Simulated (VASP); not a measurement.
# KAlO3 (Pm-3m) in VASP: notebook

Runs on KAlO3. Level: PBEsol. Tasks: single point.

All numbers are computed with VASP 6.6.1; they aren't measurements. Logs are shortened: lines on timing, memory, paths and dates and some standing lists are left out, and cuts for length are marked.

## Step 1: Starting point

It takes space group Pm-3m (No. 221, cubic). The conventional cell has a = 3.867 Å, b = 3.867 Å, c = 3.867 Å, α = 90.00°, β = 90.00°, γ = 90.00°. K (site symmetry m-3m) has 12 O at 2.73 Å as nearest neighbours. Around Al (site symmetry m-3m) lie 6 O at 1.93 Å. O (site symmetry 4/mmm) has 2 Al at 1.93 Å as nearest neighbours.

The cell comes from a database or a generator and needn't be the stable form of this composition.

## Step 2: Single point, PBEsol

Input file INCAR:

```
PREC = Accurate
ENCUT = 520
EDIFF = 1E-6
ISMEAR = 1
SIGMA = 0.01
LREAL = False
LASPH = True
NELM = 80
ALGO = Normal
ISIF = 2
LWAVE = False
LCHARG = True
GGA = PS
LELF = True
LVHAR = True
NBANDS = 23
```

Input file KPOINTS:

```
regular mesh
0
Gamma
  5 5 5
```

Input file POSCAR:

```
KAlO3
1.0
    3.8670140000      0.0000000000      0.0000000000
    0.0000000000      3.8670140000      0.0000000000
    0.0000000000      0.0000000000      3.8670140000
K Al O
1 1 3
Direct
    0.0000000000      0.0000000000      0.0000000000
    0.5000000000      0.5000000000      0.5000000000
    0.5000000000      0.5000000000      0.0000000000
    0.5000000000      0.0000000000      0.5000000000
    0.0000000000      0.5000000000      0.5000000000
```

Potentials or basis: VASP PAW PBE potentials, release 64 (K_sv, Al, O).

The run is started by

```sh
cat potpaw_PBE.64/K_sv/POTCAR potpaw_PBE.64/Al/POTCAR potpaw_PBE.64/O/POTCAR > POTCAR
mpirun -np 1 vasp_std > vasp.out
```

OUTCAR:

```text
PREC = Accurate
   ENCUT = 520
   EDIFF = 1E-6
   ISMEAR = 1
   LREAL = False
   LASPH = True
   NELM = 80
   ISIF = 2
   GGA = PS

 ion  position               nearest neighbor table
   1  0.000  0.000  0.000-   3 2.73   4 2.73   5 2.73   4 2.73   5 2.73   3 2.73   5 2.73   5 2.73
                             3 2.73   4 2.73   4 2.73   3 2.73   2 3.35   2 3.35   2 3.35   2 3.35
   2  0.500  0.500  0.500-   3 1.93   4 1.93   5 1.93   3 1.93   4 1.93   5 1.93   1 3.35   1 3.35
                             1 3.35   1 3.35   1 3.35   1 3.35   1 3.35   1 3.35
   3  0.500  0.500  0.000-   2 1.93   2 1.93   1 2.73   1 2.73   1 2.73   1 2.73
   4  0.500  0.000  0.500-   2 1.93   2 1.93   1 2.73   1 2.73   1 2.73   1 2.73
   5  0.000  0.500  0.500-   2 1.93   2 1.93   1 2.73   1 2.73   1 2.73   1 2.73

  LATTYP: Found a simple cubic cell.
 ALAT       =     3.8670140000

  Lattice vectors:

 A1 = (   3.8670140000,   0.0000000000,   0.0000000000)
 A2 = (   0.0000000000,   3.8670140000,   0.0000000000)
 A3 = (   0.0000000000,   0.0000000000,   3.8670140000)

Analysis of symmetry for initial positions (statically):
=====================================================================
 Subroutine PRICEL returns:
 Original cell was already a primitive cell.

 Routine SETGRP: Setting up the symmetry group for a
 simple cubic supercell.

 Subroutine GETGRP returns: Found 48 space group operations
 (whereof 48 operations were pure point group operations)
 out of a pool of 48 trial point group operations.

The static configuration has the point symmetry O_h .

Analysis of symmetry for dynamics (positions and initial velocities):
=====================================================================
 Subroutine PRICEL returns:
 Original cell was already a primitive cell.

 Routine SETGRP: Setting up the symmetry group for a
 simple cubic supercell.

 Subroutine GETGRP returns: Found 48 space group operations
 (whereof 48 operations were pure point group operations)
 out of a pool of 48 trial point group operations.

The dynamic configuration has the point symmetry O_h .

 Subroutine INISYM returns: Found 48 space group operations
 (whereof 48 operations are pure point group operations),
 and found     1 'primitive' translations

----------------------------------------------------------------------------------------

                                     Primitive cell

  volume of cell :      57.8265

  direct lattice vectors                    reciprocal lattice vectors
     3.867014000  0.000000000  0.000000000     0.258597460  0.000000000  0.000000000
     0.000000000  3.867014000  0.000000000     0.000000000  0.258597460  0.000000000
     0.000000000  0.000000000  3.867014000     0.000000000  0.000000000  0.258597460

  length of vectors
     3.867014000  3.867014000  3.867014000     0.258597460  0.258597460  0.258597460

  position of ions in fractional coordinates (direct lattice)
     0.000000000  0.000000000  0.000000000
     0.500000000  0.500000000  0.500000000
     0.500000000  0.500000000  0.000000000
     0.500000000  0.000000000  0.500000000
     0.000000000  0.500000000  0.500000000

  ion indices of the primitive-cell ions
   primitive index   ion index
                 1           1
                 2           2
                 3           3
                 4           4
                 5           5

----------------------------------------------------------------------------------------

 KPOINTS: regular mesh

Automatic generation of k-mesh.
 Grid dimensions read from file:
 generate k-points for:    5    5    5

 Generating k-lattice:

  Cartesian coordinates                     Fractional coordinates (reciprocal lattice)
     0.051719492  0.000000000  0.000000000     0.200000000  0.000000000  0.000000000
     0.000000000  0.051719492  0.000000000     0.000000000  0.200000000  0.000000000
     0.000000000  0.000000000  0.051719492     0.000000000  0.000000000  0.200000000

  Length of vectors
     0.051719492  0.051719492  0.051719492

  Shift w.r.t. Gamma in fractional coordinates (k-lattice)
     0.000000000  0.000000000  0.000000000

 Subroutine IBZKPT returns following result:
 ===========================================

 Found     10 irreducible k-points:

 Following reciprocal coordinates:
            Coordinates               Weight
  0.000000  0.000000  0.000000      1.000000
  0.200000  0.000000  0.000000      6.000000
  0.400000  0.000000  0.000000      6.000000
  0.200000  0.200000  0.000000     12.000000
  0.400000  0.200000  0.000000     24.000000
  0.400000  0.400000  0.000000     12.000000
  0.200000  0.200000  0.200000      8.000000
  0.400000  0.200000  0.200000     24.000000
  0.400000  0.400000  0.200000     24.000000
  0.400000  0.400000  0.400000      8.000000
   k-points           NKPTS =     10   k-points in BZ     NKDIM =     10   number of bands    NBANDS=     23
   number of dos      NEDOS =    301   number of ions     NIONS =      5
   total plane-waves  NPLWV =  27000
   dimension x,y,z NGX =    30 NGY =   30 NGZ =   30
   dimension x,y,z NGXF=    60 NGYF=   60 NGZF=   60
   ions per type =               1   1   3
   NGX,Y,Z   is equivalent  to a cutoff of  12.90, 12.90, 12.90 a.u.
   NGXF,Y,Z  is equivalent  to a cutoff of  25.79, 25.79, 25.79 a.u.
 SYSTEM =  unknown system
   PREC   = accura    normal or accurate (medium, high low for compatibility)
   ISTART =      0    job   : 0-new  1-cont  2-samecut
   ICHARG =      2    charge: 1-file 2-atom 10-const
   ISPIN  =      1    spin polarized calculation?
   LNONCOLLINEAR =      F non collinear calculations
   LSORBIT =      F    spin-orbit coupling
   LASPH  =      T    aspherical Exc in radial PAW
   ENCUT  =  520.0 eV  38.22 Ry    6.18 a.u.   7.19  7.19  7.19*2*pi/ulx,y,z
   NELM   =     80;   NELMIN=  2; NELMDL= -5     # of ELM steps
   EDIFF  = 0.1E-05   stopping-criterion for ELM
   LREAL  =      F    real-space projection
   EDIFFG = 0.1E-04   stopping-criterion for IOM
   NSW    =      0    number of steps for IOM
   IBRION =     -1    ionic relax: 0-MD 1-quasi-New 2-CG
   NFREE  =      0    steps in history (QN), initial steepest desc. (CG)
   ISIF   =      2    stress and relaxation
   ISYM   =      2    0-nonsym 1-usesym 2-fastsym
   POTIM  = 0.5000    time-step for ionic-motion
   TEBEG  =    0.0;   TEEND  =   0.0 temperature during run
   PSTRESS=    0.0 pullay stress
   NELECT =      30.0000    total number of electrons
   NUPDOWN=      -1.0000    fix difference up-down
   EMIN   =  10.00;   EMAX   =-10.00  energy-range for DOS
   EFERMI =   0.00;   METHOD = LEGACY
   ISMEAR =     1;   SIGMA  =   0.01  broadening in eV -4-tet -1-fermi 0-gaus
   EFERMI_NEDOS =   21; number of points for ismear=-14 and -15
   IALGO  =     38    algorithm
   IMIX   =      4    mixing-type and parameters
     AMIX     =   0.40;   BMIX     =  1.00
     AMIX_MAG =   1.60;   BMIX_MAG =  1.00
  volume/ion in A,a.u.               =      11.57        78.05
  Fermi-wavevector in a.u.,A,eV,Ry     =   1.315445  2.485831 23.543476  1.730397
  Thomas-Fermi vector in A             =   2.445628
   LORBIT       =      0    0 simple, 1 ext, 2 COOP (PROOUT), +10 PAW based schemes
   GGA     = PS    functional components
   LHFCALC =     F    Hartree Fock is set to
   AEXX    =    0.0000 exact exchange contribution
   IVDW    =     0    specifies the selected vdW correction
   LEPSILON=     F    determine dielectric tensor
   LRPA    =     F    only Hartree local field effects (RPA)
 non-spin polarized calculation
 Methfessel and Paxton  Order N= 1 SIGMA  =   0.01
  energy-cutoff  :      520.00
  volume of cell :       57.83
 maximum number of plane-waves:      1562
 NGX is ok and might be reduce to    30
   NGX = 15   NGY = 15   NGZ = 15

 number of electron      30.0000022 magnetization

 Free energy of the ion-electron system (eV)
  ---------------------------------------------------
  ext. energy  EPLUGINS =         0.00000000
  ---------------------------------------------------
  free energy    TOTEN  =       -29.07409659 eV

  energy without entropy =      -29.07361981  energy(sigma->0) =      -29.07393766

 E-fermi :   1.4563     XC(G=0): -10.8453

 val. band max:        1.4553545199   @ k =   0.4000   0.2000   0.0000
 cond. band min:       1.5038724233   @ k =   0.2000   0.2000   0.2000
 fundamental gap:      0.0485179035
 Fermi energy:         1.4562696285

 k-point     1 :       0.0000    0.0000    0.0000
  band No.  band energies     occupation
      1     -24.6451      2.00000
      2     -15.8875      2.00000
      3     -14.0118      2.00000
      4     -14.0118      2.00000
      5      -8.3141      2.00000
      6      -8.3141      2.00000
[... 15 lines left out ...]
     22      12.1008      0.00000
     23      12.1008      0.00000

 k-point     2 :       0.2000    0.0000    0.0000
  band No.  band energies     occupation
      1     -24.6309      2.00000
      2     -15.7954      2.00000
      3     -14.2055      2.00000
      4     -14.0007      2.00000
      5      -8.2758      2.00000
      6      -8.2758      2.00000
[... 15 lines left out ...]
     22      12.6738      0.00000
     23      12.6738      0.00000

 k-point     3 :       0.4000    0.0000    0.0000
  band No.  band energies     occupation
      1     -24.6078      2.00000
      2     -15.5946      2.00000
      3     -14.5588      2.00000
      4     -13.9826      2.00000
      5      -8.2120      2.00000
      6      -8.2120      2.00000
[... 15 lines left out ...]
     22      13.7629      0.00000
     23      13.7781      0.00000
[... 131 lines left out ...]
 k-point     9 :       0.4000    0.4000    0.2000
  band No.  band energies     occupation
      1     -24.5698      2.00000
      2     -15.0079      2.00000
      3     -14.6163      2.00000
      4     -14.4455      2.00000
      5      -8.3793      2.00000
      6      -8.3647      2.00000
[... 15 lines left out ...]
     22      14.4720      0.00000
     23      14.8562      0.00000

 k-point    10 :       0.4000    0.4000    0.4000
  band No.  band energies     occupation
      1     -24.5556      2.00000
      2     -14.7851      2.00000
      3     -14.5519      2.00000
      4     -14.5519      2.00000
      5      -8.5356      2.00000
      6      -8.5356      2.00000
[... 15 lines left out ...]
     22      14.4986      0.00000
     23      14.8912      0.00000

------------------------ aborting loop because EDIFF is reached ----------------------------------------

  FORCE on cell =-STRESS in cart. coord.  units (eV):
  Direction    XX          YY          ZZ          XY          YZ          ZX
  --------------------------------------------------------------------------------------
  -------------------------------------------------------------------------------------
  Total       -2.0327245     -2.0327245     -2.0327245      0.0000000      0.0000000      0.0000000
  in kB      -56.3199008    -56.3199008    -56.3199008      0.0000000      0.0000000      0.0000000
  external PRESSURE =     -56.3199008 kB  Pullay stress =       0.0000000 kB

 VOLUME and BASIS-vectors are now :
 -----------------------------------------------------------------------------
  energy-cutoff  :      520.00
  volume of cell :       57.83
      direct lattice vectors                 reciprocal lattice vectors
     3.867014000  0.000000000  0.000000000     0.258597460  0.000000000  0.000000000
     0.000000000  3.867014000  0.000000000     0.000000000  0.258597460  0.000000000
     0.000000000  0.000000000  3.867014000     0.000000000  0.000000000  0.258597460

 POSITION                                       TOTAL-FORCE (eV/Angst)
 -----------------------------------------------------------------------------------
      0.00000      0.00000      0.00000         0.000000      0.000000      0.000000
      1.93351      1.93351      1.93351         0.000000      0.000000      0.000000
      1.93351      1.93351      0.00000         0.000000      0.000000      0.000000
      1.93351      0.00000      1.93351         0.000000      0.000000      0.000000
      0.00000      1.93351      1.93351         0.000000      0.000000      0.000000
 -----------------------------------------------------------------------------------
    total drift:                                0.000000      0.000000     -0.000000

  FREE ENERGIE OF THE ION-ELECTRON SYSTEM (eV)
  ---------------------------------------------------
  free  energy   TOTEN  =       -29.0740965852 eV

  energy  without entropy=      -29.0736198124  energy(sigma->0) =      -29.07393766
```

Wall time 17 s (1 thread of Intel Xeon 8259CL, shared host); peak memory 0.14 GiB.

What came out:

* Free energy: -29.0741 eV
* Pressure: -5.6 GPa
* Band gap on the k mesh: none (metal or under the smearing width)

Caveat: the PAW data sets were made with another functional, which shifts forces and pressure a little.

## Step 3: Single point, PBEsol

Input file INCAR:

```
SYSTEM = KAlO3
PREC = Accurate
ENCUT = 520
EDIFF = 1E-6
ISMEAR = 1
SIGMA = 0.01
LREAL = .FALSE.
LASPH = .TRUE.
NELM = 100
ALGO = Normal
ISIF = 2
LWAVE = .FALSE.
LCHARG = .TRUE.
GGA = PS
LELF = .TRUE.
LVHAR = .TRUE.
NBANDS = 23
```

Input file KPOINTS:

```
regular mesh
0
G
  5 5 5
  0 0 0
```

POSCAR is that of step 2.

Potentials or basis: VASP PAW PBE potentials, release 64 (K_sv, Al, O).

The run is started by

```sh
cat potpaw_PBE.64/K_sv/POTCAR potpaw_PBE.64/Al/POTCAR potpaw_PBE.64/O/POTCAR > POTCAR
mpirun -np 1 vasp_std > vasp.out
```

OUTCAR:

```text
SYSTEM = KAlO3
   PREC = Accurate
   ENCUT = 520
   EDIFF = 1E-6
   ISMEAR = 1
   LREAL = .FALSE.
   LASPH = .TRUE.
   NELM = 100
   ISIF = 2
   GGA = PS

 ion  position               nearest neighbor table
   1  0.000  0.000  0.000-   3 2.73   4 2.73   5 2.73   4 2.73   5 2.73   3 2.73   5 2.73   5 2.73
                             3 2.73   4 2.73   4 2.73   3 2.73   2 3.35   2 3.35   2 3.35   2 3.35
   2  0.500  0.500  0.500-   3 1.93   4 1.93   5 1.93   3 1.93   4 1.93   5 1.93   1 3.35   1 3.35
                             1 3.35   1 3.35   1 3.35   1 3.35   1 3.35   1 3.35
   3  0.500  0.500  0.000-   2 1.93   2 1.93   1 2.73   1 2.73   1 2.73   1 2.73
   4  0.500  0.000  0.500-   2 1.93   2 1.93   1 2.73   1 2.73   1 2.73   1 2.73
   5  0.000  0.500  0.500-   2 1.93   2 1.93   1 2.73   1 2.73   1 2.73   1 2.73

  LATTYP: Found a simple cubic cell.
 ALAT       =     3.8670140000

  Lattice vectors:

 A1 = (   3.8670140000,   0.0000000000,   0.0000000000)
 A2 = (   0.0000000000,   3.8670140000,   0.0000000000)
 A3 = (   0.0000000000,   0.0000000000,   3.8670140000)

Analysis of symmetry for initial positions (statically):
=====================================================================
[... 168 lines left out ...]
 cond. band min:       1.5038724233   @ k =   0.2000   0.2000   0.2000
 fundamental gap:      0.0485179035
 Fermi energy:         1.4562696285

 k-point     1 :       0.0000    0.0000    0.0000
  band No.  band energies     occupation
      1     -24.6451      2.00000
      2     -15.8875      2.00000
      3     -14.0118      2.00000
      4     -14.0118      2.00000
      5      -8.3141      2.00000
      6      -8.3141      2.00000
[... 249 lines left out ...]
     22      14.4986      0.00000
     23      14.8912      0.00000

------------------------ aborting loop because EDIFF is reached ----------------------------------------

  FORCE on cell =-STRESS in cart. coord.  units (eV):
  Direction    XX          YY          ZZ          XY          YZ          ZX
  --------------------------------------------------------------------------------------
  -------------------------------------------------------------------------------------
  Total       -2.0327245     -2.0327245     -2.0327245      0.0000000      0.0000000      0.0000000
  in kB      -56.3199008    -56.3199008    -56.3199008      0.0000000      0.0000000      0.0000000
  external PRESSURE =     -56.3199008 kB  Pullay stress =       0.0000000 kB

 VOLUME and BASIS-vectors are now :
 -----------------------------------------------------------------------------
  energy-cutoff  :      520.00
  volume of cell :       57.83
      direct lattice vectors                 reciprocal lattice vectors
     3.867014000  0.000000000  0.000000000     0.258597460  0.000000000  0.000000000
     0.000000000  3.867014000  0.000000000     0.000000000  0.258597460  0.000000000
     0.000000000  0.000000000  3.867014000     0.000000000  0.000000000  0.258597460

 POSITION                                       TOTAL-FORCE (eV/Angst)
 -----------------------------------------------------------------------------------
      0.00000      0.00000      0.00000         0.000000      0.000000      0.000000
      1.93351      1.93351      1.93351         0.000000      0.000000      0.000000
      1.93351      1.93351      0.00000         0.000000      0.000000      0.000000
      1.93351      0.00000      1.93351         0.000000      0.000000      0.000000
      0.00000      1.93351      1.93351         0.000000      0.000000      0.000000
 -----------------------------------------------------------------------------------
    total drift:                                0.000000      0.000000     -0.000000

  FREE ENERGIE OF THE ION-ELECTRON SYSTEM (eV)
  ---------------------------------------------------
  free  energy   TOTEN  =       -29.0740965852 eV

  energy  without entropy=      -29.0736198124  energy(sigma->0) =      -29.07393766
```

Wall time 18 s (1 thread of Intel Xeon 8259CL, shared host); peak memory 0.14 GiB.

Results:

```yaml
Free_energy: -29.0741 eV
Pressure: -5.6 GPa
Band_gap_on_the_k_mesh: none (metal or under the smearing width)
```

Caveat: the PAW data sets were made with another functional, which shifts forces and pressure a little.
